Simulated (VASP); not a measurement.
## GW on SnSe

Wanted: how far GW moves the Kohn-Sham levels of SnSe. The cell has space group Pnma. The start is a cell from a database of measured crystal structures.

Program: VASP 6.6.1. Level of theory: PBE; plane waves and PAW (Sn_d_GW, Se_GW), in the first sound run; inputs show where later runs differ. Results are calculated unless marked as measured.

The database entry behind the starting cell differs from later determinations by our own check (an axis about 0.9 % long against later determinations), so it need not match the best structure at ambient conditions.

### Step 1. Starting point

The structure is orthorhombic, space group Pnma (No. 62). The conventional cell has a = 11.420 Å, b = 4.190 Å, c = 4.460 Å, α = 90.00°, β = 90.00°, γ = 90.00°. Nearest to Sn lie 5 Se at 2.69 to 3.32 Å. Nearest to Se lie 5 Sn at 2.69 to 3.32 Å. Farther neighbours and most contacts between anions are not listed.

As a file:

```xyz
8
Lattice="11.4200 0.0000 0.0000 0.0000 4.1900 0.0000 0.0000 0.0000 4.4600" Properties=species:S:1:pos:R:3 pbc="T T T"
Sn    1.4047    1.0475    0.4059
Sn    4.3053    3.1425    2.6359
Sn    7.1147    1.0475    1.8241
Sn   10.0153    3.1425    4.0541
Se    4.0769    1.0475    0.0714
Se    1.6331    3.1425    2.3014
Se    9.7869    1.0475    2.1586
Se    7.3431    3.1425    4.3886
```

### Step 2. Ground state

The orbitals come from a self-consistent PBE run with a tight EDIFF and a narrow smearing. KPOINTS_OPT adds the bands along a path, which shows whether the mesh holds the band edges.

File INCAR:

```
SYSTEM = SnSe
PREC = Accurate
ENCUT = 300
EDIFF = 1E-08
NELM = 100
ISMEAR = 0
SIGMA = 0.01
LREAL = .FALSE.
ALGO = Normal
GGA = PE
NBANDS = 49
LORBIT = 11
LWAVE = .TRUE.
LCHARG = .FALSE.
KPAR = 4
```

File POSCAR:

```
SnSe
1.0
   11.4200000000      0.0000000000      0.0000000000
    0.0000000000      4.1900000000      0.0000000000
    0.0000000000      0.0000000000      4.4600000000
Sn Se
4 4
Direct
    0.1230000000      0.2500000000      0.0910000000
    0.3770000000      0.7500000000      0.5910000000
    0.6230000000      0.2500000000      0.4090000000
    0.8770000000      0.7500000000      0.9090000000
    0.3570000000      0.2500000000      0.0160000000
    0.1430000000      0.7500000000      0.5160000000
    0.8570000000      0.2500000000      0.4840000000
    0.6430000000      0.7500000000      0.9840000000
```

File KPOINTS:

```
Automatic mesh
0
Gamma
2 4 4
0 0 0
```

File KPOINTS_OPT:

```
Line mode
8
Line-mode
Reciprocal
  0.00000000   0.00000000   0.00000000 GAMMA
  0.00000000   0.50000000   0.00000000 X

  0.00000000   0.50000000   0.00000000 X
  0.00000000   0.50000000   0.50000000 S

  0.00000000   0.50000000   0.50000000 S
  0.00000000   0.00000000   0.50000000 Y

  0.00000000   0.00000000   0.50000000 Y
  0.00000000   0.00000000   0.00000000 GAMMA

  0.00000000   0.00000000   0.00000000 GAMMA
  0.50000000   0.00000000   0.00000000 Z

  0.50000000   0.00000000   0.00000000 Z
  0.50000000   0.50000000   0.00000000 U

  0.50000000   0.50000000   0.00000000 U
  0.50000000   0.50000000   0.50000000 R

  0.50000000   0.50000000   0.50000000 R
  0.50000000   0.00000000   0.50000000 T

  0.50000000   0.00000000   0.50000000 T
  0.50000000   0.00000000   0.00000000 Z

  0.00000000   0.00000000   0.50000000 Y
  0.50000000   0.00000000   0.50000000 T

  0.50000000   0.50000000   0.00000000 U
  0.00000000   0.50000000   0.00000000 X

  0.00000000   0.50000000   0.50000000 S
  0.50000000   0.50000000   0.50000000 R
```

PAW data sets: Sn_d_GW and Se_GW (PBE family, release 64).

Command:

```
mpirun -np 8 vasp_std
```

What it wrote:

```text
[banner, memory and clock lines left out]
running    8 mpi-ranks, on    1 nodes
 distrk:  each k-point on    2 cores,    4 groups
 distr:  one band on    1 cores,    2 groups

 POSCAR found type information on POSCAR SnSe
 POSCAR found :  2 types and       8 ions
|                                                                             |
|           W    W    AA    RRRRR   N    N  II  N    N   GGGG   !!!           |
|           W    W   A  A   R    R  NN   N  II  NN   N  G    G  !!!           |
|           W    W  A    A  R    R  N N  N  II  N N  N  G       !!!           |
|           W WW W  AAAAAA  RRRRR   N  N N  II  N  N N  G  GGG   !            |
|           WW  WW  A    A  R   R   N   NN  II  N   NN  G    G                |
|           W    W  A    A  R    R  N    N  II  N    N   GGGG   !!!           |
|                                                                             |
|     For optimal performance we recommend to set                             |
|       NCORE = 2 up to number-of-cores-per-socket                            |
|     NCORE specifies how many cores store one orbital (NPAR=cpu/NCORE).      |
|     This setting can greatly improve the performance of VASP for DFT.       |
|     The default, NCORE=1 might be grossly inefficient on modern             |
|     multi-core architectures or massively parallel machines. Do your        |
|     Unfortunately you need to use the default for GW and RPA                |
|     calculations (for HF NCORE is supported but not extensively tested      |
|     yet).                                                                   |
|                                                                             |

 LDA part: xc-table for (Slater+PW92), standard interpolation
|                                                                             |
|           W    W    AA    RRRRR   N    N  II  N    N   GGGG   !!!           |
|           W    W   A  A   R    R  NN   N  II  NN   N  G    G  !!!           |
|           W    W  A    A  R    R  N N  N  II  N N  N  G       !!!           |
|           W WW W  AAAAAA  RRRRR   N  N N  II  N  N N  G  GGG   !            |
|           WW  WW  A    A  R   R   N   NN  II  N   NN  G    G                |
|           W    W  A    A  R    R  N    N  II  N    N   GGGG   !!!           |
|                                                                             |
|     The number of bands has been changed from the values supplied in        |
|     The orbitals not found in the WAVECAR file will be initialized with     |
|     random numbers, which is usually adequate. For correlated               |
|     calculations, however, you should redo the groundstate calculation.     |
|     I found NBANDS = 49. Now, NBANDS = 50.                                  |
|                                                                             |

 POSCAR, INCAR and KPOINTS ok, starting setup
 FFT: planning ... GRIDC
 FFT: planning ... GRID_SOFT
 FFT: planning ... GRID
 WAVECAR not read
 entering main loop
       N       E                     dE             d eps       ncg     rms          rms(c)
DAV:   1     0.870229449204E+03    0.87023E+03   -0.20152E+04  2634   0.481E+03
DAV:   2     0.232900292976E+03   -0.63733E+03   -0.60537E+03  3186   0.107E+03
DAV:   3     0.697152066085E+01   -0.22593E+03   -0.21966E+03  3028   0.380E+02
DAV:   4    -0.287057825395E+02   -0.35677E+02   -0.34799E+02  3032   0.198E+02
DAV:   5    -0.329109318588E+02   -0.42051E+01   -0.41713E+01  2992   0.881E+01    0.611E+00
DAV:   6    -0.326933813334E+02    0.21755E+00   -0.56098E+00  3112   0.327E+01    0.346E+00
DAV:   7    -0.327290607147E+02   -0.35679E-01   -0.11556E+00  3070   0.121E+01    0.160E+00
DAV:   8    -0.327388339424E+02   -0.97732E-02   -0.15348E-01  3160   0.631E+00    0.275E-01
DAV:   9    -0.327360400830E+02    0.27939E-02   -0.18055E-02  3230   0.206E+00    0.117E-01
DAV:  10    -0.327360278458E+02    0.12237E-04   -0.46025E-03  3224   0.759E-01    0.695E-02
DAV:  11    -0.327360581153E+02   -0.30269E-04   -0.37583E-04  3190   0.235E-01    0.147E-02
DAV:  12    -0.327360640825E+02   -0.59672E-05   -0.23886E-05  3008   0.527E-02    0.504E-03
DAV:  13    -0.327360664882E+02   -0.24058E-05   -0.53679E-06  3030   0.394E-02    0.160E-03
DAV:  14    -0.327360667063E+02   -0.21805E-06   -0.88528E-07  3112   0.811E-03    0.104E-03
DAV:  15    -0.327360666714E+02    0.34861E-07   -0.57489E-08  2008   0.330E-03    0.540E-04
DAV:  16    -0.327360666081E+02    0.63326E-07   -0.85037E-09  1472   0.168E-03    0.239E-04
DAV:  17    -0.327360665919E+02    0.16174E-07   -0.11772E-08  1472   0.163E-03    0.415E-05
DAV:  18    -0.327360665858E+02    0.60954E-08   -0.58429E-09  1426   0.181E-03
   1 F= -.32736067E+02 E0= -.32736067E+02  d E =-.639144E-53
 Start KPOINTS_OPT (optional k-point list driver)
k-point batch [1-18\96]
       N       E                     dE             ncg
DAV:   1     0.289854443894E+04   -0.20975E+05     2672
DAV:   2    -0.856143519161E+04   -0.11460E+05     3158
DAV:   3    -0.124342470379E+05   -0.38728E+04     2996
DAV:   4    -0.130192754426E+05   -0.58503E+03     3016
DAV:   5    -0.130898477413E+05   -0.70572E+02     3000
DAV:   6    -0.130980682202E+05   -0.82205E+01     3056
DAV:   7    -0.130989529536E+05   -0.88473E+00     2976
DAV:   8    -0.130990527395E+05   -0.99786E-01     3056
DAV:   9    -0.130990670882E+05   -0.14349E-01     2992
DAV:  10    -0.130990688962E+05   -0.18080E-02     3216
DAV:  11    -0.130990690825E+05   -0.18624E-03     3000
DAV:  12    -0.130990691040E+05   -0.21593E-04     2592
DAV:  13    -0.130990691054E+05   -0.13989E-05     1896
DAV:  14    -0.130990691058E+05   -0.32522E-06     1512
DAV:  15    -0.130990691058E+05   -0.31087E-07     1480
DAV:  16    -0.130990691058E+05   -0.18481E-08     1456
[...]
k-point batch [91-96\96]
       N       E                     dE             ncg
DAV:   1     0.199050284373E+05   -0.11044E+05      864
DAV:   2     0.160284969912E+05   -0.38765E+04     1048
DAV:   3     0.147582648149E+05   -0.12702E+04      980
DAV:   4     0.145722376886E+05   -0.18603E+03      988
DAV:   5     0.145497570748E+05   -0.22481E+02     1016
DAV:   6     0.145474790539E+05   -0.22780E+01      992
DAV:   7     0.145472601306E+05   -0.21892E+00     1032
DAV:   8     0.145472378927E+05   -0.22238E-01      992
DAV:   9     0.145472355220E+05   -0.23707E-02     1032
DAV:  10     0.145472350956E+05   -0.42640E-03     1032
DAV:  11     0.145472350585E+05   -0.37089E-04     1008
DAV:  12     0.145472350575E+05   -0.98827E-06      776
DAV:  13     0.145472350574E+05   -0.16905E-06      560
DAV:  14     0.145472350573E+05   -0.45551E-07      504
DAV:  15     0.145472350573E+05    0.12915E-09      480
 writing wavefunctions
```

Run time: 48 s. Hardware: 8 MPI ranks of Intel Xeon 6975P-C (Granite Rapids), shared host; peak memory 2.1 GiB; 5.6 min of CPU time.

Lines that name or quote the potential files are left out of all logs, and their timing lines are given in words.

Parts of OUTCAR (step 2):

```text
ion  position               nearest neighbor table
   1  0.123  0.250  0.091-   5 2.69   6 2.83   6 2.83
   2  0.377  0.750  0.591-   6 2.69   5 2.83   5 2.83
   3  0.623  0.250  0.409-   7 2.69   8 2.83   8 2.83
   4  0.877  0.750  0.909-   8 2.69   7 2.83   7 2.83
   5  0.357  0.250  0.016-   1 2.69   2 2.83   2 2.83
   6  0.143  0.750  0.516-   2 2.69   1 2.83   1 2.83
   7  0.857  0.250  0.484-   3 2.69   4 2.83   4 2.83
   8  0.643  0.750  0.984-   4 2.69   3 2.83   3 2.83

  LATTYP: Found a simple orthorhombic cell.
 ALAT       =     4.1900000000
 B/A-ratio  =     1.0644391408
 C/A-ratio  =     2.7255369928

 Subroutine GETGRP returns: Found  8 space group operations
 (whereof  2 operations were pure point group operations)

The static configuration has the point symmetry S_2 .
 The point group associated with its full space group is D_2h.

 Found     18 irreducible k-points:

   k-points           NKPTS =     18   k-points in BZ     NKDIM =     18   number of bands    NBANDS=     50

   dimension x,y,z NGX =    70 NGY =   24 NGZ =   28
   dimension x,y,z NGXF=   140 NGYF=   48 NGZF=   56

   ENCUT  =  300.0 eV  22.05 Ry    4.70 a.u.  16.13  5.92  6.30*2*pi/ulx,y,z

   NELECT =      80.0000    total number of electrons

 k-points in reciprocal lattice and weights: Automatic mesh
   0.00000000  0.00000000  0.00000000       0.031
   0.50000000  0.00000000  0.00000000       0.031
   0.00000000  0.25000000  0.00000000       0.062
   0.50000000  0.25000000  0.00000000       0.062
   0.00000000  0.50000000  0.00000000       0.031
   0.50000000  0.50000000  0.00000000       0.031
   0.00000000  0.00000000  0.25000000       0.062
   0.50000000  0.00000000  0.25000000       0.062
   0.00000000  0.25000000  0.25000000       0.125
[...]
0.00000000  0.50000000  0.50000000       0.031
   0.50000000  0.50000000  0.50000000       0.031

 average (electrostatic) potential at core
       1 -76.3648       2 -76.3648       3 -76.3648       4 -76.3648       5 -53.8784
       6 -53.8784       7 -53.8784       8 -53.8784

 E-fermi :   4.0731

 k-point     1 :       0.0000    0.0000    0.0000
  band No.  band energies     occupation
    ...
     36       2.4313      2.00000
     37       2.7128      2.00000
     38       3.0614      2.00000
     39       3.4846      2.00000
     40       3.7006      2.00000
     41       5.0550      0.00000
     42       7.2220      0.00000
     43       7.3093      0.00000
     44       7.3331      0.00000
     45       7.5972      0.00000
    ...

 k-point     2 :       0.5000    0.0000    0.0000
  band No.  band energies     occupation
    ...
     36       2.1511      2.00000
     37       2.4286      2.00000
     38       2.4286      2.00000
     39       3.6299      2.00000
     40       3.6299      2.00000
     41       6.9083      0.00000
     42       6.9083      0.00000
     43       7.0916      0.00000
     44       7.0916      0.00000
     45       7.9505      0.00000
    ...

 k-point     3 :       0.0000    0.2500    0.0000
  band No.  band energies     occupation
    ...
     36       2.5621      2.00000
     37       2.8297      2.00000
     38       3.4071      2.00000
     39       3.4762      2.00000
     40       3.9467      2.00000
     41       5.2587      0.00000
     42       5.4738      0.00000
     43       6.5083      0.00000
     44       6.7093      0.00000
     45       6.7317      0.00000
    ...

  Total        5.3719119      1.4694410      0.7236705      0.0000000      0.0000000      0.0000000
  in kB       40.3296527     11.0318349      5.4329595      0.0000000      0.0000000      0.0000000
  external PRESSURE =      18.9314824 kB  Pullay stress =       0.0000000 kB

  energy-cutoff  :      300.00
  volume of cell :      213.41
      direct lattice vectors                 reciprocal lattice vectors
    11.420000000  0.000000000  0.000000000     0.087565674  0.000000000  0.000000000
     0.000000000  4.190000000  0.000000000     0.000000000  0.238663484  0.000000000
     0.000000000  0.000000000  4.460000000     0.000000000  0.000000000  0.224215247

 POSITION                                       TOTAL-FORCE (eV/Angst)
 -----------------------------------------------------------------------------------
      1.40466      1.04750      0.40586        -0.278183      0.000000      0.024629
      4.30534      3.14250      2.63586         0.278183     -0.000000      0.024629
      7.11466      1.04750      1.82414        -0.278183     -0.000000     -0.024629
     10.01534      3.14250      4.05414         0.278183     -0.000000     -0.024629
      4.07694      1.04750      0.07136         0.258214     -0.000000     -0.038078
      1.63306      3.14250      2.30136        -0.258214      0.000000     -0.038078
      9.78694      1.04750      2.15864         0.258214      0.000000      0.038078
      7.34306      3.14250      4.38864        -0.258214     -0.000000      0.038078
 -----------------------------------------------------------------------------------
    total drift:                                0.000000      0.000000     -0.000000

  FREE ENERGIE OF THE ION-ELECTRON SYSTEM (eV)
  ---------------------------------------------------
  free  energy   TOTEN  =       -32.7360665858 eV

  energy  without entropy=      -32.7360665858  energy(sigma->0) =      -32.73606659

 total charge
# of ion       s       p       d       f       tot
--------------------------------------------------
    1        1.365   0.716  10.053   0.016  12.151
    2        1.365   0.716  10.053   0.016  12.151
    3        1.365   0.716  10.053   0.016  12.151
    4        1.365   0.716  10.053   0.016  12.151
    5        1.467   2.287   0.026   0.000   3.780
    6        1.467   2.287   0.026   0.000   3.780
    7        1.467   2.287   0.026   0.000   3.780
    8        1.467   2.287   0.026   0.000   3.780
--------------------------------------------------
tot         11.325  12.015  40.317   0.065  63.723

[... 3 further parts left out ...]
```

Numbers from this step:

| Item | Value |
| --- | --- |
| free energy (TOTEN) | -32.74 eV |
| Fermi energy | 4.073 eV |
| pressure | 1.893 GPa |
| least gap on mesh and path | 0.6129 eV |
| least direct gap on mesh and path | 0.8499 eV |

The highest empty bands on the path are converged less tightly, to about 0.1 eV. The electronic bands at the labelled points (eV, zero at the valence-band top; v1 is the highest filled band, c1 the lowest empty one):

```
          point     v4     v3     v2     v1    c1    c2    c3    c4
              Γ  -1.54  -1.19  -0.77  -0.55  0.80  2.97  3.05  3.08
0.43 of the way  -1.49  -0.78  -0.77  -0.49  1.12  1.37  2.50  2.70
              X  -1.02  -1.02  -0.75  -0.75  0.91  0.91  1.40  1.40
0.57 of the way  -2.18  -2.18  -1.08  -1.08  1.68  1.68  3.16  3.16
              S  -2.24  -2.24  -1.51  -1.51  2.87  2.87  3.12  3.12
0.57 of the way  -1.25  -1.25  -0.79  -0.79  1.42  1.42  2.55  2.55
              Y  -0.77  -0.77  -0.31  -0.31  1.26  1.26  1.59  1.59
0.43 of the way  -1.27  -0.82  -0.67  -0.14  1.17  1.26  1.82  1.89
              Γ  -1.54  -1.19  -0.77  -0.55  0.80  2.97  3.05  3.08
0.43 of the way  -1.66  -1.60  -0.73  -0.56  1.41  2.78  2.89  3.25
              Z  -1.83  -1.83  -0.62  -0.62  2.65  2.65  2.84  2.84
0.57 of the way  -1.55  -1.55  -0.47  -0.47  1.32  1.32  2.20  2.20
              U  -1.01  -1.01  -1.01  -1.01  1.40  1.40  1.40  1.40
0.43 of the way  -1.39  -1.39  -1.39  -1.39  2.13  2.13  2.13  2.13
              R  -1.53  -1.53  -1.53  -1.53  2.62  2.62  2.62  2.62
0.57 of the way  -1.62  -1.62  -0.98  -0.98  2.43  2.43  2.67  2.67
              T  -0.54  -0.54  -0.29  -0.29  1.26  1.26  1.60  1.60
0.43 of the way  -1.20  -1.20  -0.53  -0.53  1.75  1.75  2.24  2.24
              Z  -1.83  -1.83  -0.62  -0.62  2.65  2.65  2.84  2.84
      jump to Y  -0.77  -0.77  -0.31  -0.31  1.26  1.26  1.59  1.59
0.57 of the way  -0.61  -0.61  -0.27  -0.27  1.19  1.19  1.63  1.63
              T  -0.54  -0.54  -0.29  -0.29  1.26  1.26  1.60  1.60
      jump to U  -1.01  -1.01  -1.01  -1.01  1.40  1.40  1.40  1.40
0.57 of the way  -1.08  -1.08  -0.82  -0.82  1.04  1.04  1.49  1.49
              X  -1.02  -1.02  -0.75  -0.75  0.91  0.91  1.40  1.40
      jump to S  -2.24  -2.24  -1.51  -1.51  2.87  2.87  3.12  3.12
```

Of the projections kept (Sn, Se), the largest for each band there; the rest of the weight can lie on other orbitals:

```
point       v4       v3       v2       v1       c1       c2       c3       c4
    Γ  Se 0.83  Se 0.53  Se 0.72  Se 0.68  Sn 0.87  Sn 0.70  Sn 0.63  Sn 0.60
    X  Sn 0.52  Sn 0.52  Sn 0.52  Sn 0.52  Sn 0.70  Sn 0.70  Sn 0.61  Sn 0.61
    S  Se 0.55  Se 0.55  Se 0.64  Se 0.64  Sn 0.62  Sn 0.62  Se 0.51  Se 0.51
    Y  Sn 0.53  Sn 0.53  Sn 0.56  Sn 0.56  Sn 0.69  Sn 0.69  Sn 0.83  Sn 0.83
    Γ  Se 0.83  Se 0.53  Se 0.72  Se 0.68  Sn 0.87  Sn 0.70  Sn 0.63  Sn 0.60
    Z  Se 0.81  Se 0.81  Se 0.71  Se 0.71  Sn 0.62  Sn 0.62  Sn 0.71  Sn 0.71
```

The cell has a gap of 0.613 eV on mesh and path. Spin-orbit coupling is left out, which can shift or reorder these edges. Forces of up to 0.28 eV/Å remain in these settings.

(Part 1 of 4 ends here.)

[Lines on the potential files, build, host, timing and source positions are cut from VASP's logs without a mark.]

[Logs are printed without paths, hosts, clocks, repeated set-up lines and the standing remarks that a program may print on its own settings, such as how far it seeks lower states.]

[Hosts, paths, dates, database ids (printed as entryN), source tags and the programs' standing remarks are cut or masked in the printed files.]

[Pressures printed for these runs are not shown converged in the cutoff: they can be off by several GPa and have the wrong sign.]

[In band tables of VASP the shares of atoms and orbitals are scaled to a sum of 1 inside the atoms' spheres.]
